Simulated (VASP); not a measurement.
# LuPO4 (I4_1/amd) in VASP: notebook, part 2 of 2

VASP 6.6.1.

### 4 Single point, r2SCAN

This run uses another cell than the first one, of 11.23 Å³/atom.

Contents of POSCAR:

```
LuPO4
1.0
   -3.3755432900      3.3755432900      2.9570990200
    3.3755432900     -3.3755432900      2.9570990200
    3.3755432900      3.3755432900     -2.9570990200
Lu P O
2 2 8
Direct
    0.7500000000      0.2500000000      0.5000000000
    0.0000000000      0.0000000000      0.0000000000
    0.5000000000      0.5000000000      0.0000000000
    0.2500000000      0.7500000000      0.5000000000
    0.5152871711      0.3377560729      0.1775310982
    0.0877560729      0.4102249747      0.3224689018
    0.1602249747      0.3377560729      0.8224689018
    0.0877560729      0.7652871711      0.6775310982
    0.2347128289      0.9122439271      0.3224689018
    0.6622439271      0.4847128289      0.8224689018
    0.5897750253      0.9122439271      0.6775310982
    0.6622439271      0.8397750253      0.1775310982
```

Contents of INCAR.step1:

```
PREC = Accurate
ENCUT = 520
ISMEAR = -1
SIGMA = 0.02
LREAL = F
LASPH = T
NELM = 60
NBANDS = 66
GGA = PE
ALGO = Normal
EDIFF = 1E-4
LWAVE = T
LCHARG = F
```

Contents of INCAR.step2:

```
PREC = Accurate
ENCUT = 520
EDIFF = 1E-7
ISMEAR = -1
SIGMA = 0.02
LREAL = F
LASPH = T
NELM = 60
ALGO = Normal
ISIF = 2
LWAVE = F
LCHARG = F
METAGGA = R2SCAN
LMIXTAU = T
NBANDS = 66
ISTART = 1
```

Contents of KPOINTS:

```
Automatic mesh
0
Gamma
  6 6 6
```

Potentials or basis: VASP PAW PBE potentials, release 64 (Lu, P, O).

Command:

```console
cat potpaw_PBE.64/Lu/POTCAR potpaw_PBE.64/P/POTCAR potpaw_PBE.64/O/POTCAR > POTCAR
cp INCAR.step1 INCAR
mpirun -np 1 vasp_std > vasp.out
cp INCAR.step2 INCAR
mpirun -np 1 vasp_std > vasp.out
```

OUTCAR:

```text
PREC = Accurate
   ENCUT = 520
   EDIFF = 1E-7
   ISMEAR = -1
   LREAL = F
   LASPH = T
   NELM = 60
   ISIF = 2
   METAGGA = R2SCAN
   ISTART = 1

 ion  position               nearest neighbor table
   1  0.750  0.250  0.500-   7 2.24  12 2.24  10 2.24   5 2.24   6 2.33  11 2.33   8 2.33   9 2.33
                             4 2.96   4 2.96   2 3.69   2 3.69   2 3.69   2 3.69
   2  0.000  0.000  0.000-   6 2.24  11 2.24   9 2.24   8 2.24   7 2.33   5 2.33  12 2.33  10 2.33
                             3 2.96   3 2.96   1 3.69   1 3.69   1 3.69   1 3.69
   3  0.500  0.500  0.000-   5 1.54   7 1.54  10 1.54  12 1.54   2 2.96   2 2.96
   4  0.250  0.750  0.500-   6 1.54   8 1.54   9 1.54  11 1.54   1 2.96   1 2.96
   5  0.515  0.338  0.178-   3 1.54   1 2.24   2 2.33
   6  0.088  0.410  0.322-   4 1.54   2 2.24   1 2.33
   7  0.160  0.338  0.822-   3 1.54   1 2.24   2 2.33
   8  0.088  0.765  0.678-   4 1.54   2 2.24   1 2.33
   9  0.235  0.912  0.322-   4 1.54   2 2.24   1 2.33
  10  0.662  0.485  0.822-   3 1.54   1 2.24   2 2.33
  11  0.590  0.912  0.678-   4 1.54   2 2.24   1 2.33
  12  0.662  0.840  0.178-   3 1.54   1 2.24   2 2.33

  LATTYP: Found a body centered tetragonal cell.
 ALAT       =     6.7510865800
 C/A-ratio  =     0.8760364676

  Lattice vectors:

 A1 = (  -3.3755432900,   3.3755432900,   2.9570990200)
 A2 = (   3.3755432900,  -3.3755432900,   2.9570990200)
 A3 = (   3.3755432900,   3.3755432900,  -2.9570990200)

Analysis of symmetry for initial positions (statically):
=====================================================================
 Subroutine PRICEL returns:
 Original cell was already a primitive cell.

 Routine SETGRP: Setting up the symmetry group for a
 body centered tetragonal supercell.

 Subroutine GETGRP returns: Found 16 space group operations
 (whereof  8 operations were pure point group operations)
 out of a pool of 16 trial point group operations.

The static configuration has the point symmetry D_2d.
 The point group associated with its full space group is D_4h.

Analysis of symmetry for dynamics (positions and initial velocities):
[... 165 lines left out ...]
  volume of cell :      134.78
 maximum number of plane-waves:      3651
 NGX is ok and might be reduce to    42
   NGX = 21   NGY = 21   NGZ = 21

 number of electron     107.9999994 magnetization

 Free energy of the ion-electron system (eV)
  ---------------------------------------------------
  ext. energy  EPLUGINS =         0.00000000
  ---------------------------------------------------
  free energy    TOTEN  =      -181.25030288 eV

  energy without entropy =     -181.25030288  energy(sigma->0) =     -181.25030288

 E-fermi :   2.1939     XC(G=0): -11.8520

 val. band max:        1.7420651362   @ k =   0.0000   0.0000   0.0000
 cond. band min:       8.7756544310   @ k =   0.0000   0.0000   0.0000
 fundamental gap:      7.0335892948
 Fermi energy:         2.1938812461

 k-point     1 :       0.0000    0.0000    0.0000
  band No.  band energies     occupation
      1     -52.6887      2.00000
      2     -52.6776      2.00000
      3     -23.0623      2.00000
      4     -23.0623      2.00000
      5     -23.0483      2.00000
      6     -22.9431      2.00000
[... 1645 lines left out ...]
     65      12.1355      0.00000
     66      12.7284      0.00000

 [... further k-points ...]

------------------------ aborting loop because EDIFF is reached ----------------------------------------

  FORCE on cell =-STRESS in cart. coord.  units (eV):
  Direction    XX          YY          ZZ          XY          YZ          ZX
  --------------------------------------------------------------------------------------
  -------------------------------------------------------------------------------------
  Total        2.5566273      2.5566273      3.7886792      0.0000000     -0.0000000      0.0000000
  in kB       30.3923851     30.3923851     45.0386324      0.0000000     -0.0000000      0.0000000
  external PRESSURE =      35.2744676 kB  Pullay stress =       0.0000000 kB

 VOLUME and BASIS-vectors are now :
 -----------------------------------------------------------------------------
  energy-cutoff  :      520.00
  volume of cell :      134.78
      direct lattice vectors                 reciprocal lattice vectors
    -3.375543290  3.375543290  2.957099020     0.000000000  0.148124304  0.169084632
     3.375543290 -3.375543290  2.957099020     0.148124304  0.000000000  0.169084632
     3.375543290  3.375543290 -2.957099020     0.148124304  0.148124304  0.000000000

 POSITION                                       TOTAL-FORCE (eV/Angst)
 -----------------------------------------------------------------------------------
     -0.00000      3.37554      1.47855         0.000000      0.000000      0.000000
      0.00000      0.00000      0.00000         0.000000      0.000000      0.000000
      0.00000      0.00000      2.95710         0.000000      0.000000      0.000000
      3.37554     -0.00000      1.47855         0.000000      0.000000      0.000000
      0.00000      1.19853      1.99756         0.000000     -0.122696      0.135561
      2.17702      0.00000      0.51901         0.122696     -0.000000      0.135561
      3.37554      2.17702     -0.95954         0.000000      0.122696      0.135561
      4.57407      0.00000      0.51901        -0.122696     -0.000000      0.135561
      3.37554     -1.19853      2.43809         0.000000      0.122696     -0.135561
      2.17702      3.37554      0.95954         0.122696      0.000000     -0.135561
      3.37554      1.19853      2.43809         0.000000     -0.122696     -0.135561
      1.19853     -0.00000      3.91664        -0.122696      0.000000     -0.135561
 -----------------------------------------------------------------------------------
    total drift:                               -0.000000      0.000000      0.000000

  FREE ENERGIE OF THE ION-ELECTRON SYSTEM (eV)
  ---------------------------------------------------
  free  energy   TOTEN  =      -181.2503028828 eV

  energy  without entropy=     -181.2503028828  energy(sigma->0) =     -181.25030288
```

OUTCAR.step1:

```text
PREC = Accurate
   ENCUT = 520
   ISMEAR = -1
   LREAL = F
   LASPH = T
[... 1920 lines left out ...]
      3.37554     -1.19853      2.43809         0.000000     -0.318290      0.190515
      2.17702      3.37554      0.95954        -0.318290     -0.000000      0.190515
      3.37554      1.19853      2.43809         0.000000      0.318290      0.190515
      1.19853     -0.00000      3.91664         0.318290     -0.000000      0.190515
 -----------------------------------------------------------------------------------
    total drift:                               -0.000000      0.000000      0.000000

  FREE ENERGIE OF THE ION-ELECTRON SYSTEM (eV)
  ---------------------------------------------------
  free  energy   TOTEN  =       -95.0287302055 eV

  energy  without entropy=      -95.0287302055  energy(sigma->0) =      -95.02873021
```

OSZICAR.step1:

```text
N       E                     dE             d eps       ncg     rms          rms(c)
DAV:   1     0.127472430044E+04    0.12747E+04   -0.45916E+04  6452   0.502E+03
DAV:   2     0.172083470276E+03   -0.11026E+04   -0.10249E+04  5304   0.930E+02
DAV:   3    -0.811530147110E+02   -0.25324E+03   -0.24546E+03  4608   0.253E+02
DAV:   4    -0.105375214271E+03   -0.24222E+02   -0.24000E+02  5266   0.765E+01
DAV:   5    -0.106851895126E+03   -0.14767E+01   -0.14739E+01  6928   0.160E+01    0.363E+01
DAV:   6    -0.945922739694E+02    0.12260E+02   -0.48942E+01  6198   0.475E+01    0.176E+01
DAV:   7    -0.950452940840E+02   -0.45302E+00   -0.68024E+00  4766   0.101E+01    0.733E+00
DAV:   8    -0.950256978264E+02    0.19596E-01   -0.83104E-01  7020   0.175E+01    0.176E+00
DAV:   9    -0.950222684580E+02    0.34294E-02   -0.22768E-01  6776   0.108E+01    0.426E-01
DAV:  10    -0.950279095139E+02   -0.56411E-02   -0.47451E-02  6476   0.140E+00    0.363E-01
DAV:  11    -0.950285815592E+02   -0.67205E-03   -0.54631E-03  6208   0.203E+00    0.121E-01
DAV:  12    -0.950287017731E+02   -0.12021E-03   -0.26250E-03  5766   0.581E-01    0.480E-02
DAV:  13    -0.950287302055E+02   -0.28432E-04   -0.56249E-04  4040   0.191E-01
   1 F= -.95028730E+02 E0= -.95028730E+02  d E =-.185179E-12
```

It took 17 min on 1 thread of Intel Xeon Platinum 8488C (Sapphire Rapids), shared host; peak memory 0.43 GiB.

Results:

```yaml
Free_energy: -181.2503 eV
Pressure: 3.5 GPa
Largest_force: 0.183 eV/Å
Band_gap_on_the_k_mesh: 7.03 eV
```

Forces in eV/Å, atoms in the order of the input:
```
Lu   0.000  0.000  0.000
Lu   0.000  0.000  0.000
P    0.000  0.000  0.000
P    0.000  0.000  0.000
O    0.000 -0.123  0.136
O    0.123  0.000  0.136
O    0.000  0.123  0.136
O   -0.123  0.000  0.136
O    0.000  0.123 -0.136
O    0.123  0.000 -0.136
O    0.000 -0.123 -0.136
O   -0.123  0.000 -0.136
```

Stress tensor (GPa, compression positive):
```
3.04 0.00 0.00
0.00 3.04 0.00
0.00 0.00 4.50
```

Caveat: the cell stands under pressure; the PAW data sets were made with another functional, which shifts forces and pressure a little; spin-orbit coupling is left out, which moves the levels of the heavy elements. r2SCAN opens gaps a little over a GGA but as a rule still falls short of measured ones.

### 5 Overview

| cell | gap on the mesh (eV) | pressure (GPa) | largest force (eV/Å) |
| --- | --- | --- | --- |
| a = 5.691 Å, angles 106.1, 106.1, 116.4°, 12 atoms, atomic positions A | 6.68 | -3.2 | 0.15 |
| a = 5.764 Å, angles 106.1, 106.1, 116.4°, 12 atoms, atomic positions B | 6.35 | -8.5 | 0.14 |
| a = 5.615 Å, angles 106.1, 106.1, 116.4°, 12 atoms, atomic positions C | 7.03 | 3.5 | 0.18 |

Alike in all rows: task single point; level r2SCAN; potentials or basis VASP PAW PBE potentials, release 64 (Lu, P, O); no spin polarisation; k mesh 6 × 6 × 6; cutoff (eV) 520; smearing fermi-dirac 0.02 eV.

Caveats: the PAW data sets were made with another functional, which shifts forces and pressure a little; spin-orbit coupling is left out, which moves the levels of the heavy elements; the cell stands under tension (at least some runs); the cell stands under pressure (at least some runs).

Absolute energies hang on the potentials; compare differences alone.
